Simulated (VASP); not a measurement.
# AlOs (Pm-3m) in VASP: elastic constants with PBEsol

Aim: the elastic constants of AlOs with PBEsol.

Everything below comes from runs of VASP 6.6.1. Logs are shortened: lines on timing, memory, paths and dates and some standing lists are left out, and cuts for length are marked.

## 1. The cell of the first run

The structure is cubic, space group Pm-3m (No. 221). The conventional cell has a = 2.898 Å, b = 2.898 Å, c = 2.898 Å, α = 90.00°, β = 90.00°, γ = 90.00°. Within 3.3 Å of Al (site symmetry m-3m) lie 8 Os at 2.51 Å and 6 Al at 2.90 Å. Os (site symmetry m-3m) has 8 Al at 2.51 Å and 6 Os at 2.90 Å within 3.3 Å.

## 2. Elastic constants, PBEsol

The input, INCAR:

```
SYSTEM = AlOs
  ALGO = Normal
  EDIFF = 1E-8
  ENCUT = 600
  GGA = PS
  IBRION = 6
  ISIF = 3
  ISMEAR = -1
  LASPH = .TRUE.
  LCHARG = .FALSE.
  LREAL = .FALSE.
  LWAVE = .FALSE.
  NELM = 100
  NFREE = 2
  NSW = 1
  POTIM = 0.015
  PREC = Accurate
  SIGMA = 0.1
```

The input, KPOINTS:

```
k-points
0
G
  16 16 16
  0 0 0
```

The input, POSCAR:

```
AlOs
1.0
    2.8984651517      0.0000000000      0.0000000000
    0.0000000000      2.8984651517      0.0000000000
    0.0000000000      0.0000000000      2.8984651517
Al Os
1 1
Direct
    0.0000000000      0.0000000000      0.0000000000
    0.5000000000      0.5000000000      0.5000000000
```

Potentials or basis: VASP PAW PBE potentials, release 64 (Al, Os).

The run is started by

```
cat potpaw_PBE.64/Al/POTCAR potpaw_PBE.64/Os/POTCAR > POTCAR
mpirun -np 1 vasp_std > vasp.out
```

OUTCAR:

```text
SYSTEM = AlOs
   EDIFF = 1E-8
   ENCUT = 600
   GGA = PS
   IBRION = 6
   ISIF = 3
   ISMEAR = -1
   LASPH = .TRUE.
   LREAL = .FALSE.
   NELM = 100
   NFREE = 2
   NSW = 1
   POTIM = 0.015
   PREC = Accurate

 ion  position               nearest neighbor table
   1  0.000  0.000  0.000-   2 2.51   2 2.51   2 2.51   2 2.51   2 2.51   2 2.51   2 2.51   2 2.51

   2  0.500  0.500  0.500-   1 2.51   1 2.51   1 2.51   1 2.51   1 2.51   1 2.51   1 2.51   1 2.51

  LATTYP: Found a simple cubic cell.
 ALAT       =     2.8984651517

  Lattice vectors:

 A1 = (   2.8984651517,   0.0000000000,   0.0000000000)
 A2 = (   0.0000000000,   2.8984651517,   0.0000000000)
 A3 = (   0.0000000000,   0.0000000000,   2.8984651517)

Analysis of symmetry for initial positions (statically):
=====================================================================
 Subroutine PRICEL returns:
 Original cell was already a primitive cell.

 Routine SETGRP: Setting up the symmetry group for a
 simple cubic supercell.

 Subroutine GETGRP returns: Found 48 space group operations
 (whereof 48 operations were pure point group operations)
 out of a pool of 48 trial point group operations.

The static configuration has the point symmetry O_h .

Analysis of symmetry for dynamics (positions and initial velocities):
=====================================================================
 Subroutine PRICEL returns:
 Original cell was already a primitive cell.

 Routine SETGRP: Setting up the symmetry group for a
 simple cubic supercell.

 Subroutine GETGRP returns: Found 48 space group operations
 (whereof 48 operations were pure point group operations)
 out of a pool of 48 trial point group operations.

The dynamic configuration has the point symmetry O_h .

 Subroutine INISYM returns: Found 48 space group operations
 (whereof 48 operations are pure point group operations),
 and found     1 'primitive' translations

----------------------------------------------------------------------------------------

                                     Primitive cell

  volume of cell :      24.3503

  direct lattice vectors                    reciprocal lattice vectors
     2.898465152  0.000000000  0.000000000     0.345010186  0.000000000  0.000000000
     0.000000000  2.898465152  0.000000000     0.000000000  0.345010186  0.000000000
     0.000000000  0.000000000  2.898465152     0.000000000  0.000000000  0.345010186

  length of vectors
     2.898465152  2.898465152  2.898465152     0.345010186  0.345010186  0.345010186

  position of ions in fractional coordinates (direct lattice)
     0.000000000  0.000000000  0.000000000
     0.500000000  0.500000000  0.500000000

  ion indices of the primitive-cell ions
   primitive index   ion index
                 1           1
                 2           2

----------------------------------------------------------------------------------------

 KPOINTS: k-points

Automatic generation of k-mesh.
 Grid dimensions read from file:
 generate k-points for:   16   16   16

[... 109 lines left out ...]
  ---------------------------------------------------
  free energy    TOTEN  =       -16.87294841 eV

  energy without entropy =      -16.83402771  energy(sigma->0) =      -16.85348806

------------------------ aborting loop because EDIFF is reached ----------------------------------------

  FORCE on cell =-STRESS in cart. coord.  units (eV):
  Direction    XX          YY          ZZ          XY          YZ          ZX
  --------------------------------------------------------------------------------------
  -------------------------------------------------------------------------------------
  Total        4.7733511      4.7733511      4.7733511      0.0000000      0.0000000     -0.0000000
  in kB      314.0723560    314.0723560    314.0723560      0.0000000      0.0000000     -0.0000000
  external PRESSURE =     314.0723560 kB  Pullay stress =       0.0000000 kB
[... 89 lines left out ...]
  FREE ENERGIE OF THE ION-ELECTRON SYSTEM (eV)
  ---------------------------------------------------
  free  energy   TOTEN  =       -16.7915754284 eV

  energy  without entropy=      -16.7534955064  energy(sigma->0) =      -16.77253547

[... ionic steps 4 to 14 ...]

--------------------------------------- Ionic step       15  -------------------------------------------

 number of electron      11.0000000 magnetization

------------------------ aborting loop because EDIFF is reached ----------------------------------------
[... 67 lines left out ...]
--------------------------------------- Ionic step       17  -------------------------------------------

 number of electron      11.0000000 magnetization

 Free energy of the ion-electron system (eV)
  ---------------------------------------------------
  ext. energy  EPLUGINS =         0.00000000
  ---------------------------------------------------
  free energy    TOTEN  =       -16.87142931 eV

  energy without entropy =      -16.83250555  energy(sigma->0) =      -16.85196743

 E-fermi :  10.2513     XC(G=0): -13.2263

 val. band max:       10.2260817641   @ k =   0.3750   0.3750   0.3125
 cond. band min:      10.2541857404   @ k =   0.4375   0.1250   0.5000
 fundamental gap:      0.0281039763
 Fermi energy:        10.2513216066

 k-point     1 :       0.0000    0.0000    0.0000
  band No.  band energies     occupation
      1      -1.4792      2.00000
      2       5.3644      2.00000
      3       5.3647      2.00000
      4      10.7366      0.01549
      5      10.7370      0.01543
      6      10.7370      0.01543
      7      16.3109      0.00000
      8      16.3110      0.00000
      9      16.3110      0.00000
[... 265 lines left out ...]
 k-point    24 :       0.5000    0.1250    0.0000
  band No.  band energies     occupation
      1       2.7504      2.00000
      2       3.8846      2.00000
      3       6.6366      2.00000
      4       8.0683      2.00000
      5       8.2159      2.00000
      6      10.6723      0.02926
      7      13.3072      0.00000
      8      17.7629      0.00000
      9      19.6513      0.00000

 [... further k-points ...]

------------------------ aborting loop because EDIFF is reached ----------------------------------------

  FORCE on cell =-STRESS in cart. coord.  units (eV):
  Direction    XX          YY          ZZ          XY          YZ          ZX
  --------------------------------------------------------------------------------------
  -------------------------------------------------------------------------------------
  Total        4.7742006      4.7801000      4.7801000      0.0000000      0.0000000      0.0000000
  in kB      314.1282493    314.5164136    314.5164136      0.0000000      0.0000000      0.0000000
  external PRESSURE =     314.3870255 kB  Pullay stress =       0.0000000 kB
[... 17 lines left out ...]
  FREE ENERGIE OF THE ION-ELECTRON SYSTEM (eV)
  ---------------------------------------------------
  free  energy   TOTEN  =       -16.8714293068 eV

  energy  without entropy=      -16.8325055492  energy(sigma->0) =      -16.85196743

 INTERNAL STRAIN TENSORS FROM STRAINED CELLS
 ============================================

 INTERNAL STRAIN TENSOR FOR ION    1 for displacements in x,y,z  (eV/Angst):
          X           Y           Z          XY          YZ          ZX
  --------------------------------------------------------------------------------
  x     0.00000     0.00000     0.00000     0.00000     0.00000    -0.00000
  y     0.00000     0.00000     0.00000     0.00000     0.00000     0.00000
  z     0.00000     0.00000     0.00000     0.00000     0.00000     0.00000

 INTERNAL STRAIN TENSORS FROM DISPLACED ATOMS
 ============================================

 INTERNAL STRAIN TENSOR FOR ION    1 for displacements in x,y,z  (eV/Angst):
          X           Y           Z          XY          YZ          ZX
  --------------------------------------------------------------------------------
  x     0.00000     0.00000     0.00000     0.00000     0.00000     0.00000
  y     0.00000     0.00000     0.00000     0.00000     0.00000     0.00000
  z     0.00000     0.00000     0.00000     0.00000     0.00000     0.00000

 INTERNAL STRAIN TENSOR FOR ION    2 for displacements in x,y,z  (eV/Angst):
          X           Y           Z          XY          YZ          ZX
  --------------------------------------------------------------------------------
  x     0.00000     0.00000     0.00000     0.00000     0.00000     0.00000
  y     0.00000     0.00000     0.00000     0.00000     0.00000     0.00000
  z     0.00000     0.00000     0.00000     0.00000     0.00000     0.00000

 Eigenvectors and eigenvalues of the dynamical matrix
 ----------------------------------------------------

   1 f  =   11.820636 THz    74.271249 2PiTHz  394.293987 cm-1    48.886202 meV
             X         Y         Z           dx          dy          dz
      0.000000  0.000000  0.000000    -0.000000    0.935833   -0.000000
      1.449233  1.449233  1.449233    -0.000000   -0.352443    0.000000
[... 21 lines left out ...]
   6 f/i=    0.000304 THz     0.001908 2PiTHz    0.010130 cm-1     0.001256 meV
             X         Y         Z           dx          dy          dz
      0.000000  0.000000  0.000000     0.352443    0.000000    0.000000
      1.449233  1.449233  1.449233     0.935833   -0.000000    0.000000

--------------------------------------------------------------------------------------------------------

 ELASTIC MODULI CONTR FROM IONIC RELAXATION (kBar)
 Direction    XX          YY          ZZ          XY          YZ          ZX
 --------------------------------------------------------------------------------
 XX           0.0000      0.0000      0.0000      0.0000      0.0000      0.0000
 YY           0.0000      0.0000      0.0000      0.0000      0.0000      0.0000
 ZZ           0.0000      0.0000      0.0000      0.0000      0.0000      0.0000
 XY           0.0000      0.0000      0.0000      0.0000      0.0000      0.0000
 YZ           0.0000      0.0000      0.0000      0.0000      0.0000      0.0000
 ZX           0.0000      0.0000      0.0000      0.0000      0.0000      0.0000
 --------------------------------------------------------------------------------

 TOTAL ELASTIC MODULI (kBar)
 Direction    XX          YY          ZZ          XY          YZ          ZX
 --------------------------------------------------------------------------------
 XX        5218.9439   2728.5323   2728.5323      0.0000     -0.0000     -0.0000
 YY        2728.5323   5218.9439   2728.5323      0.0000      0.0000      0.0000
 ZZ        2728.5323   2728.5323   5218.9439     -0.0000      0.0000      0.0000
 XY           0.0000      0.0000     -0.0000   2251.2551      0.0000      0.0000
 YZ          -0.0000      0.0000      0.0000      0.0000   2251.2551      0.0000
 ZX          -0.0000      0.0000      0.0000      0.0000      0.0000   2251.2551
 --------------------------------------------------------------------------------
```

Wall time 11 min (1 thread of AMD EPYC 9R45 (Zen 5), shared host); peak memory 0.67 GiB.

Results:

```yaml
Elastic_constants_C11_C12_C44: 553, 304, 225 GPa
Voigt_bulk_modulus: 387 GPa
Highest_phonon_frequency_at_Γ: 394 cm⁻¹
```

Phonon frequencies in cm⁻¹ (negative: imaginary):
```
              q point        frequencies
(0.000, 0.000, 0.000)  0 0 0 394 394 394
```

Elastic tensor in Voigt notation (GPa, in the Cartesian axes of the cell as first typed):
```
553 304 304   0   0   0
304 553 304   0   0   0
304 304 553   0   0   0
  0   0   0 225   0   0
  0   0   0   0 225   0
  0   0   0   0   0 225
```

Clamped-ion elastic tensor (GPa):
```
553 304 304   0   0   0
304 553 304   0   0   0
304 304 553   0   0   0
  0   0   0 225   0   0
  0   0   0   0 225   0
  0   0   0   0   0 225
```

Pressure term: the cell is under a pressure of 31.4 GPa, the mean of the first three numbers on the first "in kB" line of OUTCAR. By convention, VASP's IBRION = 6 tables give the curvature of the energy in logarithmic strain, while the moduli and stability follow from the slopes of stress against strain. In a stressed cell the two differ by the pressure in the nine constants of the upper-left block (C11, C12, …, C33). So 31.4 GPa was added to those nine, and the others, such as C44, are unchanged. That makes C11 553 GPa in place of 522, and the Voigt bulk modulus 387 GPa in place of 356. The table in the OUTCAR excerpt is as VASP printed it.

Caveat: the cell is under stress, which shifts elastic constants; the PAW data sets were made with another functional, which shifts forces and pressure a little; spin-orbit coupling is left out, which moves the levels of the heavy elements.
